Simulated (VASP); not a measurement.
# LaTe (Fm-3m) in VASP: single point with PBEsol

Aim: the single point of LaTe with PBEsol.

Program: VASP 6.6.1. These are calculated values, not measurements. Logs are shortened: lines on timing, memory, paths and dates and some standing lists are left out, and cuts for length are marked.

**1. The cell of the first run**

The structure is cubic, space group Fm-3m (No. 225). Conventional cell: a = 6.392 Å, b = 6.392 Å, c = 6.392 Å, α = 90.00°, β = 90.00°, γ = 90.00°. Within 4.2 Å of La (site symmetry m-3m) lie 6 Te at 3.20 Å. Te (site symmetry m-3m) has 6 La at 3.20 Å within 4.2 Å.

**2. Single point, PBEsol**

INCAR

```
SYSTEM = LaTe
  PREC = Accurate
  ENCUT = 500
  EDIFF = 1E-6
  ISMEAR = -1
  SIGMA = 0.05
  LREAL = .FALSE.
  LASPH = .TRUE.
  NELM = 200
  ALGO = Normal
  ISIF = 2
  LWAVE = .FALSE.
  LCHARG = .FALSE.
  GGA = PS
  NBANDS = 16
  GGA_COMPAT = .FALSE.
  LMAXMIX = 6
```

KPOINTS

```
Automatic mesh
0
G
  10 10 10
  0 0 0
```

POSCAR

```
LaTe
1.0
    3.1962305595      3.1962305595      0.0000000000
   -3.1962305595      3.1962305595      0.0000000000
    0.0000000000      3.1962305595      3.1962305595
La Te
1 1
Direct
    0.0000000000      0.0000000000      0.0000000000
    0.5000000000      0.5000000000      0.0000000000
```

Potentials or basis: VASP PAW PBE potentials, release 64 (La, Te).

Launch:

```console
> cat potpaw_PBE.64/La/POTCAR potpaw_PBE.64/Te/POTCAR > POTCAR
> mpirun -np 1 vasp_std > vasp.out
```

OUTCAR:

```text
SYSTEM = LaTe
   PREC = Accurate
   ENCUT = 500
   EDIFF = 1E-6
   ISMEAR = -1
   LREAL = .FALSE.
   LASPH = .TRUE.
   NELM = 200
   ISIF = 2
   GGA = PS

 ion  position               nearest neighbor table
   1  0.000  0.000  0.000-   2 3.20   2 3.20   2 3.20   2 3.20   2 3.20   2 3.20
   2  0.500  0.500  0.000-   1 3.20   1 3.20   1 3.20   1 3.20   1 3.20   1 3.20

  LATTYP: Found a face centered cubic cell.
 ALAT       =     6.3924611190

  Lattice vectors:

 A1 = (   0.0000000000,   3.1962305595,   3.1962305595)
 A2 = (   3.1962305595,   0.0000000000,   3.1962305595)
 A3 = (   3.1962305595,   3.1962305595,   0.0000000000)

Analysis of symmetry for initial positions (statically):
=====================================================================
 Subroutine PRICEL returns:
 Original cell was already a primitive cell.

 Routine SETGRP: Setting up the symmetry group for a
 face centered cubic supercell.

 Subroutine GETGRP returns: Found 48 space group operations
 (whereof 48 operations were pure point group operations)
 out of a pool of 48 trial point group operations.

The static configuration has the point symmetry O_h .

Analysis of symmetry for dynamics (positions and initial velocities):
=====================================================================
 Subroutine PRICEL returns:
 Original cell was already a primitive cell.

 Routine SETGRP: Setting up the symmetry group for a
 face centered cubic supercell.

 Subroutine GETGRP returns: Found 48 space group operations
 (whereof 48 operations were pure point group operations)
 out of a pool of 48 trial point group operations.

The dynamic configuration has the point symmetry O_h .

 Subroutine INISYM returns: Found 48 space group operations
 (whereof 48 operations are pure point group operations),
 and found     1 'primitive' translations

----------------------------------------------------------------------------------------

                                     Primitive cell

  volume of cell :      65.3047

  direct lattice vectors                    reciprocal lattice vectors
     3.196230560  3.196230560  0.000000000     0.156434272  0.156434272 -0.156434272
    -3.196230560  3.196230560  0.000000000    -0.156434272  0.156434272 -0.156434272
     0.000000000  3.196230560  3.196230560     0.000000000  0.000000000  0.312868544

  length of vectors
     4.520152606  4.520152606  4.520152606     0.270952107  0.270952107  0.312868544

  position of ions in fractional coordinates (direct lattice)
     0.000000000  0.000000000  0.000000000
     0.500000000  0.500000000  0.000000000

  ion indices of the primitive-cell ions
   primitive index   ion index
                 1           1
                 2           2

----------------------------------------------------------------------------------------

 KPOINTS: Automatic mesh

Automatic generation of k-mesh.
 Grid dimensions read from file:
 generate k-points for:   10   10   10

 Generating k-lattice:

  Cartesian coordinates                     Fractional coordinates (reciprocal lattice)
     0.015643427  0.015643427 -0.015643427     0.100000000  0.000000000  0.000000000
    -0.015643427  0.015643427 -0.015643427     0.000000000  0.100000000  0.000000000
     0.000000000  0.000000000  0.031286854     0.000000000  0.000000000  0.100000000

  Length of vectors
     0.027095211  0.027095211  0.031286854

  Shift w.r.t. Gamma in fractional coordinates (k-lattice)
     0.000000000  0.000000000  0.000000000

 Subroutine IBZKPT returns following result:
 ===========================================

 Found     47 irreducible k-points:

 Following reciprocal coordinates:
            Coordinates               Weight
  0.000000  0.000000  0.000000      1.000000
  0.100000  0.000000  0.000000      8.000000
  0.200000  0.000000  0.000000      8.000000
  0.300000  0.000000  0.000000      8.000000
  0.400000  0.000000  0.000000      8.000000
  0.500000  0.000000  0.000000      4.000000
[... 16 lines left out ...]
  0.300000  0.300000  0.000000     12.000000
  0.400000  0.300000  0.000000     24.000000
 [... further k-points ...]
   k-points           NKPTS =     47   k-points in BZ     NKDIM =     47   number of bands    NBANDS=     16
   number of dos      NEDOS =    301   number of ions     NIONS =      2
   total plane-waves  NPLWV =  46656
   dimension x,y,z NGX =    36 NGY =   36 NGZ =   36
   dimension x,y,z NGXF=    72 NGYF=   72 NGZF=   72
   ions per type =               1   1
   NGX,Y,Z   is equivalent  to a cutoff of  13.24, 13.24, 13.24 a.u.
   NGXF,Y,Z  is equivalent  to a cutoff of  26.48, 26.48, 26.48 a.u.
 SYSTEM =  LaTe
   PREC   = accura    normal or accurate (medium, high low for compatibility)
   ISTART =      0    job   : 0-new  1-cont  2-samecut
   ICHARG =      2    charge: 1-file 2-atom 10-const
   ISPIN  =      1    spin polarized calculation?
   LNONCOLLINEAR =      F non collinear calculations
   LSORBIT =      F    spin-orbit coupling
   LASPH  =      T    aspherical Exc in radial PAW
   ENCUT  =  500.0 eV  36.75 Ry    6.06 a.u.   8.24  8.24  8.24*2*pi/ulx,y,z
   NELM   =    200;   NELMIN=  2; NELMDL= -5     # of ELM steps
   EDIFF  = 0.1E-05   stopping-criterion for ELM
   LREAL  =      F    real-space projection
   EDIFFG = 0.1E-04   stopping-criterion for IOM
   NSW    =      0    number of steps for IOM
   IBRION =     -1    ionic relax: 0-MD 1-quasi-New 2-CG
   NFREE  =      0    steps in history (QN), initial steepest desc. (CG)
   ISIF   =      2    stress and relaxation
   ISYM   =      2    0-nonsym 1-usesym 2-fastsym
   POTIM  = 0.5000    time-step for ionic-motion
   TEBEG  =    0.0;   TEEND  =   0.0 temperature during run
   PSTRESS=    0.0 pullay stress
   NELECT =      17.0000    total number of electrons
   NUPDOWN=      -1.0000    fix difference up-down
   EMIN   =  10.00;   EMAX   =-10.00  energy-range for DOS
   EFERMI =   0.00;   METHOD = LEGACY
   ISMEAR =    -1;   SIGMA  =   0.05  broadening in eV -4-tet -1-fermi 0-gaus
   EFERMI_NEDOS =   21; number of points for ismear=-14 and -15
   IALGO  =     38    algorithm
   IMIX   =      4    mixing-type and parameters
     AMIX     =   0.40;   BMIX     =  1.00
     AMIX_MAG =   1.60;   BMIX_MAG =  1.00
  volume/ion in A,a.u.               =      32.65       220.35
  Fermi-wavevector in a.u.,A,eV,Ry     =   1.045305  1.975340 14.866577  1.092663
  Thomas-Fermi vector in A             =   2.180095
   LORBIT       =      0    0 simple, 1 ext, 2 COOP (PROOUT), +10 PAW based schemes
   GGA     = PS    functional components
   LHFCALC =     F    Hartree Fock is set to
   AEXX    =    0.0000 exact exchange contribution
   IVDW    =     0    specifies the selected vdW correction
   LEPSILON=     F    determine dielectric tensor
   LRPA    =     F    only Hartree local field effects (RPA)
 non-spin polarized calculation
  energy-cutoff  :      500.00
  volume of cell :       65.30
 maximum number of plane-waves:      1676
 NGX is ok and might be reduce to    36
   NGX = 17   NGY = 17   NGZ = 17

 number of electron      16.9999999 magnetization

 Free energy of the ion-electron system (eV)
  ---------------------------------------------------
  ext. energy  EPLUGINS =         0.00000000
  ---------------------------------------------------
  free energy    TOTEN  =       -12.07590451 eV

  energy without entropy =      -12.06304471  energy(sigma->0) =      -12.06947461

 E-fermi :   8.4352     XC(G=0):  -9.7694

 val. band max:        8.4218093322   @ k =   0.1000   0.1000   0.0000
 cond. band min:       8.4496899376   @ k =   0.4000   0.4000   0.2000
 fundamental gap:      0.0278806053
 Fermi energy:         8.4351629873

 k-point     1 :       0.0000    0.0000    0.0000
  band No.  band energies     occupation
      1     -24.9410      2.00000
      2      -8.6087      2.00000
      3      -8.6087      2.00000
      4      -8.6087      2.00000
      5      -3.9421      2.00000
      6       6.1435      2.00000
[... 8 lines left out ...]
     15      10.0816      0.00000
     16      10.0816      0.00000

 k-point     2 :       0.1000    0.0000    0.0000
  band No.  band energies     occupation
      1     -24.9386      2.00000
      2      -8.6667      2.00000
      3      -8.6101      2.00000
      4      -8.6101      2.00000
      5      -3.8314      2.00000
      6       5.6769      2.00000
[... 8 lines left out ...]
     15      10.0831      0.00000
     16      10.0944      0.00000

 k-point     3 :       0.2000    0.0000    0.0000
  band No.  band energies     occupation
      1     -24.9323      2.00000
      2      -8.8098      2.00000
      3      -8.6139      2.00000
      4      -8.6139      2.00000
      5      -3.5427      2.00000
      6       4.7770      2.00000
[... 8 lines left out ...]
     15      10.0867      0.00000
     16      10.1391      0.00000

 k-point     4 :       0.3000    0.0000    0.0000
  band No.  band energies     occupation
      1     -24.9244      2.00000
      2      -8.9718      2.00000
      3      -8.6184      2.00000
      4      -8.6184      2.00000
      5      -3.1813      2.00000
      6       3.9257      2.00000
[... 8 lines left out ...]
     15      10.0912      0.00000
     16      10.2440      0.00000
[... 324 lines left out ...]
 k-point    22 :      -0.2000    0.2000    0.0000
  band No.  band energies     occupation
      1     -24.9293      2.00000
      2      -8.7789      2.00000
      3      -8.6525      2.00000
      4      -8.6525      2.00000
      5      -3.5371      2.00000
      6       4.3102      2.00000
[... 8 lines left out ...]
     15      10.0896      0.00000
     16      10.1576      0.00000

 k-point    23 :       0.3000    0.3000    0.0000
  band No.  band energies     occupation
      1     -24.9110      2.00000
      2      -8.9712      2.00000
      3      -8.8035      2.00000
      4      -8.6493      2.00000
      5      -3.0727      2.00000
      6       3.7491      2.00000
[... 8 lines left out ...]
     15      10.0444      0.00000
     16      10.4492      0.00000

 k-point    24 :       0.4000    0.3000    0.0000
  band No.  band energies     occupation
      1     -24.9089      2.00000
      2      -8.9497      2.00000
      3      -8.8135      2.00000
      4      -8.6773      2.00000
      5      -3.1821      2.00000
      6       4.0861      2.00000
[... 8 lines left out ...]
     15      10.0456      0.00000
     16      10.3294      0.00000

 [... further k-points ...]
[... 5 lines left out ...]
  --------------------------------------------------------------------------------------
  -------------------------------------------------------------------------------------
  Total       -0.0290517     -0.0290517     -0.0290517     -0.0000000      0.0000000      0.0000000
  in kB       -0.7127513     -0.7127513     -0.7127513     -0.0000000      0.0000000      0.0000000
  external PRESSURE =      -0.7127513 kB  Pullay stress =       0.0000000 kB

 VOLUME and BASIS-vectors are now :
 -----------------------------------------------------------------------------
  energy-cutoff  :      500.00
  volume of cell :       65.30
      direct lattice vectors                 reciprocal lattice vectors
     3.196230560  3.196230560  0.000000000     0.156434272  0.156434272 -0.156434272
    -3.196230560  3.196230560  0.000000000    -0.156434272  0.156434272 -0.156434272
     0.000000000  3.196230560  3.196230560     0.000000000  0.000000000  0.312868544

 POSITION                                       TOTAL-FORCE (eV/Angst)
 -----------------------------------------------------------------------------------
      0.00000      0.00000      0.00000         0.000000      0.000000      0.000000
      0.00000      3.19623      0.00000        -0.000000     -0.000000      0.000000
 -----------------------------------------------------------------------------------
    total drift:                               -0.000000      0.000000     -0.000000

  FREE ENERGIE OF THE ION-ELECTRON SYSTEM (eV)
  ---------------------------------------------------
  free  energy   TOTEN  =       -12.0759045057 eV

  energy  without entropy=      -12.0630447100  energy(sigma->0) =      -12.06947461
```

Run time: 64 s. Hardware: 1 thread of Intel Xeon 8481C, shared host; peak memory 0.24 GiB.

What came out:

```yaml
Free_energy: -12.0759 eV
Pressure: -0.1 GPa
Band_gap_on_the_k_mesh: zero (an odd number of electrons rules out a gap without spin polarisation)
```

Caveat: the PAW data sets were made with another functional, which shifts forces and pressure a little; spin-orbit coupling is left out, which moves the levels of the heavy elements; an odd number of electrons without spin polarisation forces a metal; a magnetic or distorted state may lie lower.

The gap in the log of VASP goes by the Fermi energy; the results here count the filled bands.